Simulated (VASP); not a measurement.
# ZnPt (P4/mmm) in VASP: notebook, part 2 of 2

VASP 6.6.1. Earlier steps stand in the parts before.

### Step 3. Electric field gradients, PBE (atom 2 (Pt) moved by [0.05, 0.0, 0.0] A, PAW files)

Contents of INCAR:

```
ALGO = Fast
EDIFF = 1E-8
ENCUT = 520
GGA = PE
ISIF = 2
ISMEAR = -1
LASPH = T
LCHARG = F
LEFG = T
LREAL = F
LWAVE = F
NBANDS = 18
NELM = 100
PREC = Accurate
SIGMA = 0.03
```

Contents of KPOINTS:

```
k-points
0
Gamma
  14 14 12
```

Contents of POSCAR:

```
ZnPt
1.0
    2.8640000000      0.0000000000      0.0000000000
    0.0000000000      2.8640000000      0.0000000000
    0.0000000000      0.0000000000      3.5100000000
Zn Pt
1 1
Direct
    0.5000000000      0.5000000000      0.5000000000
    0.0174581006      0.0000000000      0.0000000000
```

Potentials or basis: VASP PAW PBE potentials, release 64 (Zn, Pt).

The run is started by

```sh
cat potpaw_PBE.64/Zn/POTCAR potpaw_PBE.64/Pt/POTCAR > POTCAR
mpirun -np 1 vasp_std > vasp.out
```

OUTCAR:

```text
EDIFF = 1E-8
   ENCUT = 520
   GGA = PE
   ISIF = 2
   ISMEAR = -1
   LASPH = T
   LREAL = F
   NELM = 100
   PREC = Accurate

 ion  position               nearest neighbor table
   1  0.500  0.500  0.500-   2 2.65   2 2.65   2 2.65   2 2.65   2 2.71   2 2.71   2 2.71   2 2.71

   2  0.017  0.000  0.000-   1 2.65   1 2.65   1 2.65   1 2.65   1 2.71   1 2.71   1 2.71   1 2.71

  LATTYP: Found a simple tetragonal cell.
 ALAT       =     2.8640000000
 C/A-ratio  =     1.2255586592

  Lattice vectors:

 A1 = (   2.8640000000,   0.0000000000,   0.0000000000)
 A2 = (   0.0000000000,   2.8640000000,   0.0000000000)
[... 719 lines left out ...]
  free  energy   TOTEN  =        -8.3074941979 eV

  energy  without entropy=       -8.3062680306  energy(sigma->0) =       -8.30688111

 Electric field gradients (V/A^2)
---------------------------------------------------------------------
 ion       V_xx      V_yy      V_zz      V_xy      V_xz      V_yz
---------------------------------------------------------------------
   1      10.679    10.116   -20.796    -0.000    -0.000    -0.000
   2     -90.565   -91.711   182.276    -0.000     0.000    -0.000
---------------------------------------------------------------------

 Electric field gradients after diagonalization (V/A^2)
 (convention: |V_zz| > |V_xx| > |V_yy|)
----------------------------------------------------------------------
 ion       V_xx      V_yy      V_zz     asymmetry (V_yy - V_xx)/ V_zz
----------------------------------------------------------------------
   1      10.679    10.116   -20.796       0.027
   2     -91.711   -90.565   182.276       0.006
----------------------------------------------------------------------

           NMR quadrupolar parameters

 Cq : quadrupolar parameter    Cq=e*Q*V_zz/h
 eta: asymmetry parameters     (V_yy - V_xx)/ V_zz
 Q  : nuclear electric quadrupole moment in mb (millibarn)
----------------------------------------------------------------------
 ion       Cq(MHz)       eta       Q (mb)
----------------------------------------------------------------------
   1      -0.050       0.027       1.000
   2       0.441       0.006       1.000
----------------------------------------------------------------------
```

OSZICAR:

```text
N       E                     dE             d eps       ncg     rms          rms(c)
DAV:   1     0.120885799493E+03    0.12089E+03   -0.11114E+04 16724   0.164E+03
DAV:   2    -0.309161636861E+01   -0.12398E+03   -0.11723E+03 16382   0.305E+02
DAV:   3    -0.862271876790E+01   -0.55311E+01   -0.54758E+01 17946   0.674E+01
DAV:   4    -0.867414927157E+01   -0.51431E-01   -0.51409E-01 17930   0.573E+00
DAV:   5    -0.867477774306E+01   -0.62847E-03   -0.62845E-03 17442   0.688E-01    0.980E+00
RMM:   6    -0.835135654399E+01    0.32342E+00   -0.61027E-01 17372   0.774E+00    0.540E+00
RMM:   7    -0.831504325583E+01    0.36313E-01   -0.37128E-02 18070   0.178E+00    0.217E+00
RMM:   8    -0.830790591863E+01    0.71373E-02   -0.82276E-03 18628   0.770E-01    0.305E-01
RMM:   9    -0.830750807269E+01    0.39785E-03   -0.20267E-03 19952   0.536E-01    0.117E-01
RMM:  10    -0.830750928460E+01   -0.12119E-05   -0.32943E-04 19310   0.173E-01    0.509E-02
RMM:  11    -0.830749349216E+01    0.15792E-04   -0.91083E-05 19645   0.931E-02    0.135E-02
RMM:  12    -0.830749471277E+01   -0.12206E-05   -0.19632E-05 21065   0.303E-02    0.126E-02
RMM:  13    -0.830749424214E+01    0.47063E-06   -0.35093E-06 19358   0.178E-02    0.335E-03
RMM:  14    -0.830749424047E+01    0.16721E-08   -0.12511E-06 19905   0.878E-03    0.177E-03
RMM:  15    -0.830749410420E+01    0.13626E-06   -0.28232E-07 19211   0.379E-03    0.180E-03
RMM:  16    -0.830749419646E+01   -0.92255E-07   -0.79228E-08 17075   0.253E-03    0.454E-04
RMM:  17    -0.830749419785E+01   -0.13906E-08   -0.19820E-08 10283   0.945E-04
   1 F= -.83074942E+01 E0= -.83068811E+01  d E =-.122617E-02
```

stdout:

```text
POSCAR found type information on POSCAR ZnPt
 POSCAR found :  2 types and       2 ions
 scaLAPACK will be used
[... 26 lines left out ...]
 num prob  num prob  num prob  num prob  num prob  num prob  num prob  num prob  num prob  num prob  num prob RMM:  17    -0.830749419785E+01   -0.13906E-08   -0.19820E-08 10283   0.945E-04
ion   1

ion   2
```

Run time: 1.9 min. Hardware: 1 thread of Intel Xeon Platinum 8488C (Sapphire Rapids), shared host; peak memory 0.34 GiB.

Results:

- Free energy: -8.3075 eV
- Pressure: 3.0 GPa
- Largest force: 0.216 eV/Å
- Band gap on the k mesh: none (metal or under the smearing width)

Forces on the atoms (eV/Å):
```
Zn   0.216  0.000  0.000
Pt  -0.216  0.000  0.000
```

Electric field gradients, principal values (V/Å²):
```csv
atom,Vxx,Vyy,Vzz
1 Zn,10.116,10.679,-20.796
2 Pt,-90.565,-91.711,182.276
```

Spin-orbit coupling is left out, which matters for the levels of Pt.

### Step 4. Electric field gradients, PBE (z stretched by +4 % at fixed volume, crystal datasets)

Contents of INCAR:

```
SYSTEM = ZnPt
  ALGO = Fast
  EDIFF = 1E-8
  ENCUT = 520
  GGA = PE
  ISIF = 2
  ISMEAR = -1
  LASPH = .True.
  LCHARG = .False.
  LEFG = .True.
  LREAL = .False.
  LWAVE = .False.
  NBANDS = 18
  NELM = 100
  PREC = Accurate
  SIGMA = 0.03
```

Contents of KPOINTS:

```
k-points
0
Gamma
  14 14 12
  0 0 0
```

Contents of POSCAR:

```
ZnPt
1.0
    2.8083830552      0.0000000000      0.0000000000
    0.0000000000      2.8083830552      0.0000000000
    0.0000000000      0.0000000000      3.6504000000
Zn Pt
1 1
Direct
    0.5000000000      0.5000000000      0.5000000000
    0.0000000000      0.0000000000      0.0000000000
```

Potentials or basis: VASP PAW PBE potentials, release 64 (Zn, Pt).

The run is started by

```sh
cat potpaw_PBE.64/Zn/POTCAR potpaw_PBE.64/Pt/POTCAR > POTCAR
mpirun -np 1 vasp_std > vasp.out
```

OUTCAR:

```text
SYSTEM = ZnPt
   EDIFF = 1E-8
   ENCUT = 520
   GGA = PE
   ISIF = 2
   ISMEAR = -1
   LASPH = .True.
   LREAL = .False.
   NELM = 100
   PREC = Accurate

 ion  position               nearest neighbor table
   1  0.500  0.500  0.500-   2 2.70   2 2.70   2 2.70   2 2.70   2 2.70   2 2.70   2 2.70   2 2.70

   2  0.000  0.000  0.000-   1 2.70   1 2.70   1 2.70   1 2.70   1 2.70   1 2.70   1 2.70   1 2.70

  LATTYP: Found a simple tetragonal cell.
 ALAT       =     2.8083830552
 C/A-ratio  =     1.2998226838

  Lattice vectors:

 A1 = (   2.8083830552,   0.0000000000,   0.0000000000)
 A2 = (   0.0000000000,   2.8083830552,   0.0000000000)
 A3 = (   0.0000000000,   0.0000000000,   3.6504000000)

Analysis of symmetry for initial positions (statically):
=====================================================================
 Subroutine PRICEL returns:
 Original cell was already a primitive cell.

 Routine SETGRP: Setting up the symmetry group for a
 simple tetragonal supercell.

 Subroutine GETGRP returns: Found 16 space group operations
 (whereof 16 operations were pure point group operations)
 out of a pool of 16 trial point group operations.

The static configuration has the point symmetry D_4h.

Analysis of symmetry for dynamics (positions and initial velocities):
=====================================================================
 Subroutine PRICEL returns:
 Original cell was already a primitive cell.

 Routine SETGRP: Setting up the symmetry group for a
 simple tetragonal supercell.

 Subroutine GETGRP returns: Found 16 space group operations
 (whereof 16 operations were pure point group operations)
 out of a pool of 16 trial point group operations.

The dynamic configuration has the point symmetry D_4h.

[... 152 lines left out ...]
 fundamental gap:      0.0152007904
 Fermi energy:         7.3259928752

 k-point     1 :       0.0000    0.0000    0.0000
  band No.  band energies     occupation
      1      -2.9663      2.00000
      2      -0.3490      2.00000
      3      -0.2925      2.00000
      4       0.4794      2.00000
      5       0.4794      2.00000
      6       0.7235      2.00000
[... 481 lines left out ...]
      5       0.3606      2.00000
      6       1.2044      2.00000
[... 10 lines left out ...]
     17      20.7002      0.00000
     18      22.1310      0.00000

 [... further k-points ...]
[... 5 lines left out ...]
  --------------------------------------------------------------------------------------
  -------------------------------------------------------------------------------------
  Total        0.9044816      0.9044816     -0.0016128      0.0000000      0.0000000      0.0000000
  in kB       50.3335057     50.3335057     -0.0897531      0.0000000      0.0000000      0.0000000
  external PRESSURE =      33.5257528 kB  Pullay stress =       0.0000000 kB

 VOLUME and BASIS-vectors are now :
 -----------------------------------------------------------------------------
  energy-cutoff  :      520.00
  volume of cell :       28.79
      direct lattice vectors                 reciprocal lattice vectors
     2.808383055  0.000000000  0.000000000     0.356076782  0.000000000  0.000000000
     0.000000000  2.808383055  0.000000000     0.000000000  0.356076782  0.000000000
     0.000000000  0.000000000  3.650400000     0.000000000  0.000000000  0.273942582

 POSITION                                       TOTAL-FORCE (eV/Angst)
 -----------------------------------------------------------------------------------
      1.40419      1.40419      1.82520         0.000000      0.000000      0.000000
      0.00000      0.00000      0.00000         0.000000      0.000000      0.000000
 -----------------------------------------------------------------------------------
    total drift:                                0.000000      0.000000     -0.000000

  FREE ENERGIE OF THE ION-ELECTRON SYSTEM (eV)
  ---------------------------------------------------
  free  energy   TOTEN  =        -8.2958284172 eV

  energy  without entropy=       -8.2939363659  energy(sigma->0) =       -8.29488239

 Electric field gradients (V/A^2)
---------------------------------------------------------------------
 ion       V_xx      V_yy      V_zz      V_xy      V_xz      V_yz
---------------------------------------------------------------------
   1      11.893    11.893   -23.787     0.000     0.000     0.000
   2    -106.086  -106.086   212.172     0.000     0.000    -0.000
---------------------------------------------------------------------

 Electric field gradients after diagonalization (V/A^2)
 (convention: |V_zz| > |V_xx| > |V_yy|)
----------------------------------------------------------------------
 ion       V_xx      V_yy      V_zz     asymmetry (V_yy - V_xx)/ V_zz
----------------------------------------------------------------------
   1      11.893    11.893   -23.787       0.000
   2    -106.086  -106.086   212.172       0.000
----------------------------------------------------------------------

           NMR quadrupolar parameters

 Cq : quadrupolar parameter    Cq=e*Q*V_zz/h
 eta: asymmetry parameters     (V_yy - V_xx)/ V_zz
 Q  : nuclear electric quadrupole moment in mb (millibarn)
----------------------------------------------------------------------
 ion       Cq(MHz)       eta       Q (mb)
----------------------------------------------------------------------
   1      -0.058       0.000       1.000
   2       0.513       0.000       1.000
----------------------------------------------------------------------
```

It took 65 s on 1 thread of Intel Xeon Platinum 8488C (Sapphire Rapids), shared host; peak memory 0.25 GiB.

What came out:

```yaml
Free_energy: -8.2958 eV
Pressure: 3.4 GPa
Band_gap_on_the_k_mesh: none (metal or under the smearing width)
```

Stress tensor (GPa, compression positive):
```
 5.03  0.00  0.00
 0.00  5.03  0.00
 0.00  0.00 -0.01
```

Electric field gradients, principal values (V/Å²):
```csv
atom,Vxx,Vyy,Vzz
1 Zn,11.893,11.893,-23.787
2 Pt,-106.086,-106.086,212.172
```

Spin-orbit coupling is left out, which matters for the levels of Pt.

### Step 5. Summary

| cell | gap on the mesh (eV) | pressure (GPa) |
| --- | --- | --- |
| as given | none | 2.8 |
| atom 2 (Pt) moved by [0.05, 0.0, 0.0] A, PAW files | none | 3.0 |
| z stretched by +4 % at fixed volume, crystal datasets | none | 3.4 |

Alike in all rows: task electric field gradients; level PBE; potentials or basis VASP PAW PBE potentials, release 64 (Zn, Pt); no spin polarisation; k mesh 14 × 14 × 12; cutoff (eV) 520; smearing fermi-dirac 0.03 eV.

Total energies depend on the potentials used, so only differences within one code and one set of settings carry meaning.
